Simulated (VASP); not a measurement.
# TiAu (P-6m2) in VASP: notebook, part 2 of 2

VASP 6.6.1.

**3. Single point, PBEsol**

This run uses another cell than the first one, of 16.88 Å³/atom, 1.021 times its volume.

Input file INCAR:

```
PREC = Accurate
ENCUT = 520
EDIFF = 1E-6
ISMEAR = -1
SIGMA = 0.05
LREAL = F
LASPH = T
NELM = 80
ALGO = Normal
ISIF = 2
LWAVE = F
LCHARG = T
GGA = PS
LELF = T
LVHAR = T
NBANDS = 18
```

Input file KPOINTS:

```
Automatic mesh
0
Gamma
  11 11 6
```

Input file POSCAR:

```
TiAu
1.0
    2.9461132684      0.0000000000      0.0000000000
   -1.4730566342      2.5514088502      0.0000000000
    0.0000000000      0.0000000000      4.4924696713
Ti Au
1 1
Direct
    0.0000000000      0.0000000000      0.0000000000
    0.3333333333      0.6666666667      0.5000000000
```

Potentials or basis: VASP PAW PBE potentials, release 64 (Ti_sv, Au).

Command:

```console
cat potpaw_PBE.64/Ti_sv/POTCAR potpaw_PBE.64/Au/POTCAR > POTCAR
mpirun -np 1 vasp_std > vasp.out
```

OUTCAR:

```text
PREC = Accurate
   ENCUT = 520
   EDIFF = 1E-6
   ISMEAR = -1
   LREAL = F
   LASPH = T
   NELM = 80
   ISIF = 2
   GGA = PS

 ion  position               nearest neighbor table
   1  0.000  0.000  0.000-   2 2.82   2 2.82   2 2.82   2 2.82   2 2.82   2 2.82
   2  0.333  0.667  0.500-   1 2.82   1 2.82   1 2.82   1 2.82   1 2.82   1 2.82

  LATTYP: Found a hexagonal cell.
 ALAT       =     2.9461132684
 C/A-ratio  =     1.5248801597

  Lattice vectors:

 A1 = (   2.9461132684,   0.0000000000,   0.0000000000)
 A2 = (  -1.4730566342,   2.5514088502,   0.0000000000)
 A3 = (   0.0000000000,   0.0000000000,   4.4924696713)

Analysis of symmetry for initial positions (statically):
=====================================================================
 Subroutine PRICEL returns:
 Original cell was already a primitive cell.

 Routine SETGRP: Setting up the symmetry group for a
 hexagonal supercell.

 Subroutine GETGRP returns: Found 12 space group operations
 (whereof 12 operations were pure point group operations)
 out of a pool of 24 trial point group operations.

The static configuration has the point symmetry D_3h.

Analysis of symmetry for dynamics (positions and initial velocities):
=====================================================================
 Subroutine PRICEL returns:
 Original cell was already a primitive cell.

 Routine SETGRP: Setting up the symmetry group for a
 hexagonal supercell.

 Subroutine GETGRP returns: Found 12 space group operations
 (whereof 12 operations were pure point group operations)
 out of a pool of 24 trial point group operations.

[... 105 lines left out ...]
   NFREE  =      0    steps in history (QN), initial steepest desc. (CG)
   ISIF   =      2    stress and relaxation
   ISYM   =      2    0-nonsym 1-usesym 2-fastsym
   POTIM  = 0.5000    time-step for ionic-motion
   TEBEG  =    0.0;   TEEND  =   0.0 temperature during run
   PSTRESS=    0.0 pullay stress
   NELECT =      23.0000    total number of electrons
   NUPDOWN=      -1.0000    fix difference up-down
   EMIN   =  10.00;   EMAX   =-10.00  energy-range for DOS
   EFERMI =   0.00;   METHOD = LEGACY
   ISMEAR =    -1;   SIGMA  =   0.05  broadening in eV -4-tet -1-fermi 0-gaus
   EFERMI_NEDOS =   21; number of points for ismear=-14 and -15
   IALGO  =     38    algorithm
   IMIX   =      4    mixing-type and parameters
     AMIX     =   0.40;   BMIX     =  1.00
     AMIX_MAG =   1.60;   BMIX_MAG =  1.00
  volume/ion in A,a.u.               =      16.88       113.94
  Fermi-wavevector in a.u.,A,eV,Ry     =   1.440387  2.721937 28.228212  2.074715
  Thomas-Fermi vector in A             =   2.559137
   LORBIT       =      0    0 simple, 1 ext, 2 COOP (PROOUT), +10 PAW based schemes
   GGA     = PS    functional components
   LHFCALC =     F    Hartree Fock is set to
   AEXX    =    0.0000 exact exchange contribution
   IVDW    =     0    specifies the selected vdW correction
   LEPSILON=     F    determine dielectric tensor
   LRPA    =     F    only Hartree local field effects (RPA)
 non-spin polarized calculation
  energy-cutoff  :      520.00
  volume of cell :       33.77
 maximum number of plane-waves:       934
 NGX is ok and might be reduce to    24
   NGX = 11   NGY = 11   NGZ = 17

 number of electron      22.9999994 magnetization

 Free energy of the ion-electron system (eV)
  ---------------------------------------------------
  ext. energy  EPLUGINS =         0.00000000
  ---------------------------------------------------
  free energy    TOTEN  =       -12.62054297 eV

  energy without entropy =      -12.59224890  energy(sigma->0) =      -12.60639593

 E-fermi :   9.2410     XC(G=0): -12.3570

 val. band max:        9.2163422119   @ k =   0.2727   0.1818   0.3333
 cond. band min:       9.2500026057   @ k =   0.0000   0.0000   0.1667
 fundamental gap:      0.0336603939
 Fermi energy:         9.2410471738

 k-point     1 :       0.0000    0.0000    0.0000
  band No.  band energies     occupation
      1     -47.4947      2.00000
      2     -23.9541      2.00000
      3     -23.5438      2.00000
      4     -23.5438      2.00000
      5       0.3069      2.00000
      6       2.9329      2.00000
[... 481 lines left out ...]
      5       2.0323      2.00000
      6       3.5490      2.00000
[... 10 lines left out ...]
     17      17.5759      0.00000
     18      19.8242      0.00000

 [... further k-points ...]
[... 5 lines left out ...]
  --------------------------------------------------------------------------------------
  -------------------------------------------------------------------------------------
  Total       -0.5311292     -0.5311291     -0.3390449      0.0000000     -0.0000000      0.0000000
  in kB      -25.1997415    -25.1997399    -16.0861860      0.0000000     -0.0000000      0.0000000
  external PRESSURE =     -22.1618891 kB  Pullay stress =       0.0000000 kB

 VOLUME and BASIS-vectors are now :
 -----------------------------------------------------------------------------
  energy-cutoff  :      520.00
  volume of cell :       33.77
      direct lattice vectors                 reciprocal lattice vectors
     2.946113268  0.000000000  0.000000000     0.339430262  0.195970160  0.000000000
    -1.473056634  2.551408850  0.000000000     0.000000000  0.391940320  0.000000000
     0.000000000  0.000000000  4.492469671     0.000000000  0.000000000  0.222594714

 POSITION                                       TOTAL-FORCE (eV/Angst)
 -----------------------------------------------------------------------------------
      0.00000      0.00000      0.00000        -0.000000     -0.000000      0.000000
     -0.00000      1.70094      2.24623         0.000000      0.000000      0.000000
 -----------------------------------------------------------------------------------
    total drift:                                0.000000     -0.000000     -0.000000

  FREE ENERGIE OF THE ION-ELECTRON SYSTEM (eV)
  ---------------------------------------------------
  free  energy   TOTEN  =       -12.6205429724 eV

  energy  without entropy=      -12.5922488971  energy(sigma->0) =      -12.60639593
```

OSZICAR:

```text
N       E                     dE             d eps       ncg     rms          rms(c)
DAV:   1     0.194597363869E+03    0.19460E+03   -0.11601E+04  2304   0.140E+03
DAV:   2    -0.386141891097E+01   -0.19846E+03   -0.19227E+03  2378   0.368E+02
DAV:   3    -0.140987071898E+02   -0.10237E+02   -0.10038E+02  3022   0.843E+01
DAV:   4    -0.143917999727E+02   -0.29309E+00   -0.29131E+00  2714   0.125E+01
DAV:   5    -0.144010709023E+02   -0.92709E-02   -0.92687E-02  2826   0.208E+00    0.119E+01
DAV:   6    -0.127125600923E+02    0.16885E+01   -0.53166E+00  2448   0.216E+01    0.531E+00
DAV:   7    -0.126515911828E+02    0.60969E-01   -0.55902E-01  3152   0.600E+00    0.246E+00
DAV:   8    -0.126284464027E+02    0.23145E-01   -0.24632E-01  2560   0.403E+00    0.220E+00
DAV:   9    -0.126209756039E+02    0.74708E-02   -0.24205E-02  2516   0.134E+00    0.153E-01
DAV:  10    -0.126204706050E+02    0.50500E-03   -0.36231E-03  3162   0.435E-01    0.780E-02
DAV:  11    -0.126205280343E+02   -0.57429E-04   -0.16207E-04  2494   0.106E-01    0.476E-02
DAV:  12    -0.126205391810E+02   -0.11147E-04   -0.63820E-05  2686   0.579E-02    0.188E-02
DAV:  13    -0.126205429804E+02   -0.37994E-05   -0.12381E-05  2442   0.267E-02    0.385E-03
DAV:  14    -0.126205429724E+02    0.80227E-08   -0.63640E-07  1560   0.641E-03
   1 F= -.12620543E+02 E0= -.12606396E+02  d E =-.282941E-01
```

stdout:

```text
POSCAR found type information on POSCAR TiAu
 POSCAR found :  2 types and       2 ions
 scaLAPACK will be used
 -----------------------------------------------------------------------------
|                                                                             |
|                                                                             |
|     You enforced a specific xc type in the INCAR file but a different       |
|     I HOPE YOU KNOW WHAT YOU ARE DOING!                                     |
|                                                                             |
 -----------------------------------------------------------------------------

 LDA part: xc-table for (Slater+PW92), standard interpolation
 POSCAR, INCAR and KPOINTS ok, starting setup
 FFT: planning ... GRIDC
 FFT: planning ... GRID_SOFT
 FFT: planning ... GRID
 WAVECAR not read
 entering main loop
```

Run time: 30 s. Hardware: 1 thread of Intel Xeon Platinum 8259CL at 2.50GHz (Skylake/Cascade Lake), shared host; peak memory 0.18 GiB.

Results:

```yaml
Free_energy: -12.6205 eV
Pressure: -2.2 GPa
Band_gap_on_the_k_mesh: none (metal or under the smearing width)
```

Stress tensor (GPa, compression positive):
```
-2.52  0.00  0.00
 0.00 -2.52  0.00
 0.00  0.00 -1.61
```

Levels at points of the mesh, in eV from the Fermi level:
| k point | band 9 | band 10 | band 11 | band 12 | band 13 | band 14 |
| --- | --- | --- | --- | --- | --- | --- |
| (0.00, 0.00, 0.00) | -3.84 | -3.84 | -0.95 | 0.08 | 0.85 | 0.85 |
| (0.00, 0.00, 0.50) | -4.82 | -3.88 | -3.88 | -0.17 | 1.14 | 1.14 |

Caveat: the PAW data sets were made with another functional, which shifts forces and pressure a little.

**4. Single point, PBEsol**

This run uses another cell than the first one, of 17.24 Å³/atom, 1.043 times its volume.

Input file INCAR:

```
ALGO     = Normal         # electronic algorithm
EDIFF    = 1E-6           # SCF threshold, eV
ENCUT    = 520            # plane-wave cutoff, eV
GGA      = PS             # functional
ISIF     = 2              # what is computed and relaxed
ISMEAR   = -1             # smearing method
LASPH    = T              # aspherical terms in the spheres
LCHARG   = F              # write CHGCAR
LREAL    = F              # projectors in reciprocal space
LWAVE    = F              # write WAVECAR
NBANDS   = 18             # bands
NELM     = 100            # most SCF steps
PREC     = Accurate       # precision mode
SIGMA    = 0.05           # smearing width, eV
```

Input file KPOINTS:

```
k-points
0
Gamma
  11 11 6
```

Input file POSCAR:

```
TiAu
1.0
    2.9664319330      0.0000000000      0.0000000000
   -1.4832159665      2.5690053293      0.0000000000
    0.0000000000      0.0000000000      4.5234531999
Ti Au
1 1
Direct
    0.0000000000      0.0000000000      0.0000000000
    0.3333333333      0.6666666667      0.5000000000
```

Potentials or basis: VASP PAW PBE potentials, release 64 (Ti_sv, Au).

Command:

```console
cat potpaw_PBE.64/Ti_sv/POTCAR potpaw_PBE.64/Au/POTCAR > POTCAR
mpirun -np 1 vasp_std > vasp.out
```

OUTCAR:

```text
EDIFF = 1E-6
   ENCUT = 520
   GGA = PS
   ISIF = 2
   ISMEAR = -1
   LASPH = T
   LREAL = F
   NELM = 100
   PREC = Accurate

 ion  position               nearest neighbor table
   1  0.000  0.000  0.000-   2 2.84   2 2.84   2 2.84   2 2.84   2 2.84   2 2.84
   2  0.333  0.667  0.500-   1 2.84   1 2.84   1 2.84   1 2.84   1 2.84   1 2.84

  LATTYP: Found a hexagonal cell.
 ALAT       =     2.9664319330
 C/A-ratio  =     1.5248801598

  Lattice vectors:

 A1 = (   2.9664319330,   0.0000000000,   0.0000000000)
 A2 = (  -1.4832159665,   2.5690053293,   0.0000000000)
 A3 = (   0.0000000000,   0.0000000000,   4.5234531999)

Analysis of symmetry for initial positions (statically):
=====================================================================
 Subroutine PRICEL returns:
 Original cell was already a primitive cell.

 Routine SETGRP: Setting up the symmetry group for a
 hexagonal supercell.

 Subroutine GETGRP returns: Found 12 space group operations
 (whereof 12 operations were pure point group operations)
 out of a pool of 24 trial point group operations.
[... 160 lines left out ...]
  free energy    TOTEN  =       -12.60516902 eV

  energy without entropy =      -12.57657054  energy(sigma->0) =      -12.59086978

 E-fermi :   8.9610     XC(G=0): -12.2452

 val. band max:        8.9588251487   @ k =   0.3636   0.2727   0.0000
 cond. band min:       8.9614353866   @ k =   0.3636   0.2727   0.1667
 fundamental gap:      0.0026102379
 Fermi energy:         8.9610089625

 k-point     1 :       0.0000    0.0000    0.0000
  band No.  band energies     occupation
      1     -47.8218      2.00000
      2     -24.2766      2.00000
      3     -23.8828      2.00000
      4     -23.8828      2.00000
      5       0.1888      2.00000
      6       2.7807      2.00000
[... 481 lines left out ...]
      5       1.8849      2.00000
      6       3.3835      2.00000
[... 10 lines left out ...]
     17      17.1166      0.00000
     18      19.3611      0.00000

 [... further k-points ...]

------------------------ aborting loop because EDIFF is reached ----------------------------------------

  FORCE on cell =-STRESS in cart. coord.  units (eV):
  Direction    XX          YY          ZZ          XY          YZ          ZX
  --------------------------------------------------------------------------------------
  -------------------------------------------------------------------------------------
  Total       -1.0555897     -1.0555897     -1.0746042      0.0000000     -0.0000000     -0.0000000
  in kB      -49.0609824    -49.0609792    -49.9447227      0.0000000     -0.0000000     -0.0000000
  external PRESSURE =     -49.3555614 kB  Pullay stress =       0.0000000 kB

 VOLUME and BASIS-vectors are now :
 -----------------------------------------------------------------------------
  energy-cutoff  :      520.00
  volume of cell :       34.47
      direct lattice vectors                 reciprocal lattice vectors
     2.966431933  0.000000000  0.000000000     0.337105325  0.194627856  0.000000000
    -1.483215966  2.569005329  0.000000000     0.000000000  0.389255713  0.000000000
     0.000000000  0.000000000  4.523453200     0.000000000  0.000000000  0.221070044

 POSITION                                       TOTAL-FORCE (eV/Angst)
 -----------------------------------------------------------------------------------
      0.00000      0.00000      0.00000        -0.000000      0.000000      0.000000
     -0.00000      1.71267      2.26173         0.000000      0.000000      0.000000
 -----------------------------------------------------------------------------------
    total drift:                                0.000000     -0.000000     -0.000000

  FREE ENERGIE OF THE ION-ELECTRON SYSTEM (eV)
  ---------------------------------------------------
  free  energy   TOTEN  =       -12.6051690247 eV

  energy  without entropy=      -12.5765705423  energy(sigma->0) =      -12.59086978
```

Wall time 29 s (1 thread of Intel Xeon Platinum 8259CL at 2.50GHz (Skylake/Cascade Lake), shared host); peak memory 0.18 GiB.

What came out:

```yaml
Free_energy: -12.6052 eV
Pressure: -4.9 GPa
Band_gap_on_the_k_mesh: none (metal or under the smearing width)
```

Caveat: the PAW data sets were made with another functional, which shifts forces and pressure a little.

**5. Single point, PBEsol**

This run uses another cell than the first one, of 17.59 Å³/atom, 1.064 times its volume.

Input file INCAR:

```
PREC = Accurate
ENCUT = 520
EDIFF = 1E-6
ISMEAR = -1
SIGMA = 0.05
LREAL = False
LASPH = True
NELM = 60
ALGO = Normal
ISIF = 2
LWAVE = False
LCHARG = True
GGA = PS
LELF = True
LVHAR = True
NBANDS = 18
```

Input file KPOINTS:

```
Automatic mesh
0
Gamma
  11 11 6
```

Input file POSCAR:

```
TiAu
1.0
    2.9864760000      0.0000000000      0.0000000000
   -1.4932380000      2.5863640000      0.0000000000
    0.0000000000      0.0000000000      4.5540180000
Ti Au
1 1
Direct
    0.0000000000      0.0000000000      0.0000000000
    0.3333333333      0.6666666667      0.5000000000
```

Command:

```console
cat potpaw_PBE.64/Ti_sv/POTCAR potpaw_PBE.64/Au/POTCAR > POTCAR
mpirun -np 1 vasp_std > vasp.out
```

Run time: 29 s. Hardware: 1 thread of Intel Xeon Platinum 8259CL at 2.50GHz (Skylake/Cascade Lake), shared host; peak memory 0.19 GiB.

The run converged. Its results:

```yaml
Free_energy: -12.5786 eV
Pressure: -7.3 GPa
Band_gap_on_the_k_mesh: none (metal or under the smearing width)
```

Stress tensor (GPa, compression positive):
```
-6.98  0.00  0.00
 0.00 -6.98  0.00
 0.00  0.00 -7.95
```

Levels at points of the mesh, in eV from the Fermi level:
```csv
k point,band 9,band 10,band 11,band 12,band 13,band 14,band 15,band 16
"(0.00, 0.00, 0.00)",-3.72,-3.72,-0.93,0.10,0.81,0.81,2.19,2.19
"(0.00, 0.00, 0.50)",-4.71,-3.76,-3.76,-0.14,1.08,1.08,2.17,2.17
```

Caveat: the PAW data sets were made with another functional, which shifts forces and pressure a little. Spin-orbit coupling is left out, which matters for the levels of Au.

**6. Overview**

| cell | gap on the mesh (eV) | pressure (GPa) |
| --- | --- | --- |
| P-6m2, 16.53 Å³/atom | none | 0.8 |
| P-6m2, 16.88 Å³/atom | none | -2.2 |
| P-6m2, 17.24 Å³/atom | none | -4.9 |
| P-6m2, 17.59 Å³/atom | none | -7.3 |

Alike in all rows: task single point; level PBEsol; potentials or basis VASP PAW PBE potentials, release 64 (Ti_sv, Au); no spin polarisation; k mesh 11 × 11 × 6; cutoff (eV) 520; smearing fermi-dirac 0.05 eV.

Every run on the cell as given and a fine mesh finds a metal.

Caveats: the PAW data sets were made with another functional, which shifts forces and pressure a little.

Absolute energies hang on the potentials; compare differences alone.
